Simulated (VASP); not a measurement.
# RbGe (Fm-3m) in VASP: single point with r2SCAN

Aim: the single point of RbGe with r2SCAN.

Everything below comes from runs of VASP 6.6.1. Logs are shortened: lines on timing, memory, paths and dates and some standing lists are left out, and cuts for length are marked.

### Step 1. The cell of the first run

It takes space group Fm-3m (No. 225, cubic). The conventional cell has a = 7.186 Å, b = 7.186 Å, c = 7.186 Å, α = 90.00°, β = 90.00°, γ = 90.00°. Within 4.7 Å of Rb (site symmetry m-3m) lie 6 Ge at 3.59 Å. Ge (site symmetry m-3m) has 6 Rb at 3.59 Å within 4.7 Å.

### Step 2. Single point, r2SCAN

POSCAR

```
RbGe
1.0
    0.0000000000      3.5930700000      3.5930700000
    3.5930700000      0.0000000000      3.5930700000
    3.5930700000      3.5930700000      0.0000000000
Rb Ge
1 1
Direct
    0.0000000000      0.0000000000      0.0000000000
    0.5000000000      0.5000000000      0.5000000000
```

INCAR.step1

```
PREC     = Accurate       # precision mode
ENCUT    = 550            # plane-wave cutoff, eV
ISMEAR   = 1              # smearing method
SIGMA    = 0.1            # smearing width, eV
LREAL    = F              # projectors in reciprocal space
LASPH    = T              # aspherical terms in the spheres
NELM     = 120            # most SCF steps
NBANDS   = 18             # bands
GGA      = PE             # functional
ALGO     = Normal         # electronic algorithm
EDIFF    = 1E-5           # SCF threshold, eV
LWAVE    = T              # write WAVECAR
LCHARG   = F              # write CHGCAR
GGA_COMPAT= F
```

INCAR.step2

```
PREC     = Accurate       # precision mode
ENCUT    = 550            # plane-wave cutoff, eV
EDIFF    = 1E-6           # SCF threshold, eV
ISMEAR   = 1              # smearing method
SIGMA    = 0.1            # smearing width, eV
LREAL    = F              # projectors in reciprocal space
LASPH    = T              # aspherical terms in the spheres
NELM     = 120            # most SCF steps
ALGO     = Normal         # electronic algorithm
ISIF     = 2              # what is computed and relaxed
LWAVE    = F              # write WAVECAR
LCHARG   = F              # write CHGCAR
METAGGA  = R2SCAN         # meta-GGA
LMIXTAU  = T            
NBANDS   = 18             # bands
ISTART   = 1            
GGA_COMPAT= F
```

KPOINTS

```
Automatic mesh
0
Gamma
  6 6 6
```

Potentials or basis: VASP PAW PBE potentials, release 64 (Rb_sv, Ge_d).

The run is started by

```bash
$ cat potpaw_PBE.64/Rb_sv/POTCAR potpaw_PBE.64/Ge_d/POTCAR > POTCAR
$ cp INCAR.step1 INCAR
$ mpirun -np 1 vasp_std > vasp.out
$ cp INCAR.step2 INCAR
$ mpirun -np 1 vasp_std > vasp.out
```

OUTCAR:

```text
PREC = Accurate
   ENCUT = 550
   EDIFF = 1E-6
   ISMEAR = 1
   LREAL = F
   LASPH = T
   NELM = 120
   ISIF = 2
   METAGGA = R2SCAN
   ISTART = 1

 ion  position               nearest neighbor table
   1  0.000  0.000  0.000-   2 3.59   2 3.59   2 3.59   2 3.59   2 3.59   2 3.59
   2  0.500  0.500  0.500-   1 3.59   1 3.59   1 3.59   1 3.59   1 3.59   1 3.59

  LATTYP: Found a face centered cubic cell.
 ALAT       =     7.1861400000

  Lattice vectors:

 A1 = (   0.0000000000,   3.5930700000,   3.5930700000)
 A2 = (   3.5930700000,   0.0000000000,   3.5930700000)
 A3 = (   3.5930700000,   3.5930700000,   0.0000000000)

Analysis of symmetry for initial positions (statically):
=====================================================================
 Subroutine PRICEL returns:
 Original cell was already a primitive cell.

 Routine SETGRP: Setting up the symmetry group for a
 face centered cubic supercell.

 Subroutine GETGRP returns: Found 48 space group operations
 (whereof 48 operations were pure point group operations)
 out of a pool of 48 trial point group operations.

The static configuration has the point symmetry O_h .

Analysis of symmetry for dynamics (positions and initial velocities):
=====================================================================
 Subroutine PRICEL returns:
 Original cell was already a primitive cell.

 Routine SETGRP: Setting up the symmetry group for a
 face centered cubic supercell.

 Subroutine GETGRP returns: Found 48 space group operations
 (whereof 48 operations were pure point group operations)
 out of a pool of 48 trial point group operations.

The dynamic configuration has the point symmetry O_h .

 Subroutine INISYM returns: Found 48 space group operations
 (whereof 48 operations are pure point group operations),
 and found     1 'primitive' translations

----------------------------------------------------------------------------------------

                                     Primitive cell

  volume of cell :      92.7742

  direct lattice vectors                    reciprocal lattice vectors
     0.000000000  3.593070000  3.593070000    -0.139156766  0.139156766  0.139156766
     3.593070000  0.000000000  3.593070000     0.139156766 -0.139156766  0.139156766
     3.593070000  3.593070000  0.000000000     0.139156766  0.139156766 -0.139156766

  length of vectors
     5.081368325  5.081368325  5.081368325     0.241026588  0.241026588  0.241026588

  position of ions in fractional coordinates (direct lattice)
     0.000000000  0.000000000  0.000000000
     0.500000000  0.500000000  0.500000000

  ion indices of the primitive-cell ions
   primitive index   ion index
                 1           1
                 2           2

----------------------------------------------------------------------------------------

 KPOINTS: Automatic mesh

Automatic generation of k-mesh.
 Grid dimensions read from file:
 generate k-points for:    6    6    6

 Generating k-lattice:

  Cartesian coordinates                     Fractional coordinates (reciprocal lattice)
    -0.023192794  0.023192794  0.023192794     0.166666667  0.000000000  0.000000000
     0.023192794 -0.023192794  0.023192794     0.000000000  0.166666667  0.000000000
     0.023192794  0.023192794 -0.023192794     0.000000000  0.000000000  0.166666667

  Length of vectors
     0.040171098  0.040171098  0.040171098

  Shift w.r.t. Gamma in fractional coordinates (k-lattice)
     0.000000000  0.000000000  0.000000000

 Subroutine IBZKPT returns following result:
 ===========================================

 Found     16 irreducible k-points:

 Following reciprocal coordinates:
            Coordinates               Weight
  0.000000  0.000000  0.000000      1.000000
  0.166667  0.000000  0.000000      8.000000
  0.333333  0.000000  0.000000      8.000000
  0.500000  0.000000  0.000000      4.000000
  0.166667  0.166667  0.000000      6.000000
  0.333333  0.166667  0.000000     24.000000
[... 8 lines left out ...]
 -0.333333  0.333333  0.166667     24.000000
 -0.333333  0.500000  0.166667     12.000000
   k-points           NKPTS =     16   k-points in BZ     NKDIM =     16   number of bands    NBANDS=     18
   number of dos      NEDOS =    301   number of ions     NIONS =      2
   total plane-waves  NPLWV =  64000
   dimension x,y,z NGX =    40 NGY =   40 NGZ =   40
   dimension x,y,z NGXF=    80 NGYF=   80 NGZF=   80
   ions per type =               1   1
   NGX,Y,Z   is equivalent  to a cutoff of  13.09, 13.09, 13.09 a.u.
   NGXF,Y,Z  is equivalent  to a cutoff of  26.17, 26.17, 26.17 a.u.
 SYSTEM =  unknown system
   PREC   = accura    normal or accurate (medium, high low for compatibility)
   ISTART =      1    job   : 0-new  1-cont  2-samecut
   ICHARG =      0    charge: 1-file 2-atom 10-const
   ISPIN  =      1    spin polarized calculation?
   LNONCOLLINEAR =      F non collinear calculations
   LSORBIT =      F    spin-orbit coupling
   LASPH  =      T    aspherical Exc in radial PAW
   ENCUT  =  550.0 eV  40.42 Ry    6.36 a.u.   9.72  9.72  9.72*2*pi/ulx,y,z
   NELM   =    120;   NELMIN=  2; NELMDL=  0     # of ELM steps
   EDIFF  = 0.1E-05   stopping-criterion for ELM
   LREAL  =      F    real-space projection
   EDIFFG = 0.1E-04   stopping-criterion for IOM
   NSW    =      0    number of steps for IOM
   IBRION =     -1    ionic relax: 0-MD 1-quasi-New 2-CG
   NFREE  =      0    steps in history (QN), initial steepest desc. (CG)
   ISIF   =      2    stress and relaxation
   ISYM   =      2    0-nonsym 1-usesym 2-fastsym
   POTIM  = 0.5000    time-step for ionic-motion
   TEBEG  =    0.0;   TEEND  =   0.0 temperature during run
   PSTRESS=    0.0 pullay stress
   NELECT =      23.0000    total number of electrons
   NUPDOWN=      -1.0000    fix difference up-down
   EMIN   =  10.00;   EMAX   =-10.00  energy-range for DOS
   EFERMI =   0.00;   METHOD = LEGACY
   ISMEAR =     1;   SIGMA  =   0.10  broadening in eV -4-tet -1-fermi 0-gaus
   EFERMI_NEDOS =   21; number of points for ismear=-14 and -15
   IALGO  =     38    algorithm
   IMIX   =      4    mixing-type and parameters
     AMIX     =   0.40;   BMIX     =  1.00
     AMIX_MAG =   1.60;   BMIX_MAG =  1.00
  volume/ion in A,a.u.               =      46.39       313.04
  Fermi-wavevector in a.u.,A,eV,Ry     =   1.028431  1.943453 14.390474  1.057670
  Thomas-Fermi vector in A             =   2.162427
   LORBIT       =      0    0 simple, 1 ext, 2 COOP (PROOUT), +10 PAW based schemes
   METAGGA = R2SCAN    functional components
   LHFCALC =     F    Hartree Fock is set to
   AEXX    =    0.0000 exact exchange contribution
   IVDW    =     0    specifies the selected vdW correction
   LEPSILON=     F    determine dielectric tensor
   LRPA    =     F    only Hartree local field effects (RPA)
 non-spin polarized calculation
 Methfessel and Paxton  Order N= 1 SIGMA  =   0.10
  energy-cutoff  :      550.00
  volume of cell :       92.77
 maximum number of plane-waves:      2764
   NGX = 19   NGY = 19   NGZ = 19

 number of electron      23.0000011 magnetization

 Free energy of the ion-electron system (eV)
  ---------------------------------------------------
  ext. energy  EPLUGINS =         0.00000000
  ---------------------------------------------------
  free energy    TOTEN  =       -25.85338987 eV

  energy without entropy =      -25.84783070  energy(sigma->0) =      -25.85153681

 E-fermi :   0.3045     XC(G=0):  -7.6373

 val. band max:        0.2667749384   @ k =   0.5000   0.1667   0.0000
 cond. band min:       0.3244807052   @ k =  -0.3333   0.1667   0.0000
 fundamental gap:      0.0577057667
 Fermi energy:         0.3045082885

 k-point     1 :       0.0000    0.0000    0.0000
  band No.  band energies     occupation
      1     -27.7144      2.00000
      2     -25.0511      2.00000
      3     -25.0511      2.00000
      4     -25.0465      2.00000
      5     -25.0465      2.00000
      6     -25.0465      2.00000
[... 10 lines left out ...]
     17       5.0116      0.00000
     18       6.1387      0.00000

 k-point     2 :       0.1667    0.0000    0.0000
  band No.  band energies     occupation
      1     -27.7133      2.00000
      2     -25.0511      2.00000
      3     -25.0511      2.00000
      4     -25.0465      2.00000
      5     -25.0465      2.00000
      6     -25.0465      2.00000
[... 10 lines left out ...]
     17       5.3666      0.00000
     18       6.6572      0.00000

 k-point     3 :       0.3333    0.0000    0.0000
  band No.  band energies     occupation
      1     -27.7110      2.00000
      2     -25.0511      2.00000
      3     -25.0511      2.00000
      4     -25.0465      2.00000
      5     -25.0464      2.00000
      6     -25.0464      2.00000
[... 10 lines left out ...]
     17       6.4497      0.00000
     18       7.8283      0.00000

 k-point     4 :       0.5000    0.0000    0.0000
  band No.  band energies     occupation
      1     -27.7098      2.00000
      2     -25.0511      2.00000
      3     -25.0511      2.00000
      4     -25.0465      2.00000
      5     -25.0464      2.00000
      6     -25.0464      2.00000
[... 10 lines left out ...]
     17       7.5149      0.00000
     18       7.6080      0.00000

 k-point     5 :       0.1667    0.1667    0.0000
  band No.  band energies     occupation
      1     -27.7129      2.00000
      2     -25.0511      2.00000
      3     -25.0510      2.00000
      4     -25.0466      2.00000
      5     -25.0465      2.00000
      6     -25.0465      2.00000
[... 10 lines left out ...]
     17       5.8571      0.00000
     18       6.3557      0.00000

 k-point     6 :       0.3333    0.1667    0.0000
  band No.  band energies     occupation
      1     -27.7110      2.00000
      2     -25.0510      2.00000
      3     -25.0510      2.00000
      4     -25.0466      2.00000
      5     -25.0464      2.00000
      6     -25.0464      2.00000
[... 139 lines left out ...]
 k-point    13 :       0.5000    0.5000    0.0000
  band No.  band energies     occupation
      1     -27.7087      2.00000
      2     -25.0509      2.00000
      3     -25.0505      2.00000
      4     -25.0466      2.00000
      5     -25.0462      2.00000
      6     -25.0462      2.00000
[... 10 lines left out ...]
     17       8.0502      0.00000
     18       8.4463      0.00000

 k-point    14 :       0.5000    0.3333    0.1667
  band No.  band energies     occupation
      1     -27.7096      2.00000
      2     -25.0510      2.00000
      3     -25.0508      2.00000
      4     -25.0465      2.00000
      5     -25.0464      2.00000
      6     -25.0463      2.00000
[... 10 lines left out ...]
     17       7.4070      0.00000
     18       7.6764      0.00000

 k-point    15 :      -0.3333    0.3333    0.1667
  band No.  band energies     occupation
      1     -27.7089      2.00000
      2     -25.0510      2.00000
      3     -25.0507      2.00000
      4     -25.0464      2.00000
      5     -25.0464      2.00000
      6     -25.0463      2.00000
[... 10 lines left out ...]
     17       7.3984      0.00000
     18       8.1035      0.00000

 k-point    16 :      -0.3333    0.5000    0.1667
  band No.  band energies     occupation
      1     -27.7086      2.00000
      2     -25.0510      2.00000
      3     -25.0506      2.00000
      4     -25.0465      2.00000
      5     -25.0463      2.00000
      6     -25.0462      2.00000
[... 10 lines left out ...]
     17       7.6663      0.00000
     18       8.0135      0.00000

------------------------ aborting loop because EDIFF is reached ----------------------------------------

  FORCE on cell =-STRESS in cart. coord.  units (eV):
  Direction    XX          YY          ZZ          XY          YZ          ZX
  --------------------------------------------------------------------------------------
  -------------------------------------------------------------------------------------
  Total       -0.0794001     -0.0794001     -0.0794001     -0.0000000     -0.0000000      0.0000000
  in kB       -1.3712117     -1.3712117     -1.3712117     -0.0000000     -0.0000000      0.0000000
  external PRESSURE =      -1.3712117 kB  Pullay stress =       0.0000000 kB

 VOLUME and BASIS-vectors are now :
 -----------------------------------------------------------------------------
  energy-cutoff  :      550.00
  volume of cell :       92.77
      direct lattice vectors                 reciprocal lattice vectors
     0.000000000  3.593070000  3.593070000    -0.139156766  0.139156766  0.139156766
     3.593070000  0.000000000  3.593070000     0.139156766 -0.139156766  0.139156766
     3.593070000  3.593070000  0.000000000     0.139156766  0.139156766 -0.139156766

 POSITION                                       TOTAL-FORCE (eV/Angst)
 -----------------------------------------------------------------------------------
      0.00000      0.00000      0.00000         0.000000      0.000000     -0.000000
      3.59307      3.59307      3.59307        -0.000000     -0.000000      0.000000
 -----------------------------------------------------------------------------------
    total drift:                                0.000000     -0.000000      0.000000

  FREE ENERGIE OF THE ION-ELECTRON SYSTEM (eV)
  ---------------------------------------------------
  free  energy   TOTEN  =       -25.8533898683 eV

  energy  without entropy=      -25.8478307034  energy(sigma->0) =      -25.85153681
```

Wall time 1.9 min (1 thread of Intel Xeon 8481C, shared host); peak memory 0.27 GiB.

What came out:

| Property | Result |
| --- | --- |
| Free energy | -25.8534 eV |
| Pressure | -0.1 GPa |
| Band gap on the k mesh | zero (an odd number of electrons rules out a gap without spin polarisation) |

Levels at points of the mesh, in eV from the Fermi level:
| k point | band 9 | band 10 | band 11 | band 12 | band 13 | band 14 |
| --- | --- | --- | --- | --- | --- | --- |
| (0.00, 0.00, 0.00) | -11.57 | -8.15 | 0.86 | 0.86 | 0.86 | 3.10 |
| (0.50, 0.00, 0.00) | -11.58 | -7.60 | -1.39 | 0.13 | 0.13 | 4.29 |
| (0.50, 0.50, 0.00) | -11.62 | -7.82 | -0.69 | 0.32 | 0.32 | 2.93 |

Caveat: the PAW data sets were made with another functional, which shifts forces and pressure a little; an odd number of electrons without spin polarisation forces a metal; a magnetic or distorted state may lie lower.

The gap in the log of VASP goes by the Fermi energy; the results here count the filled bands.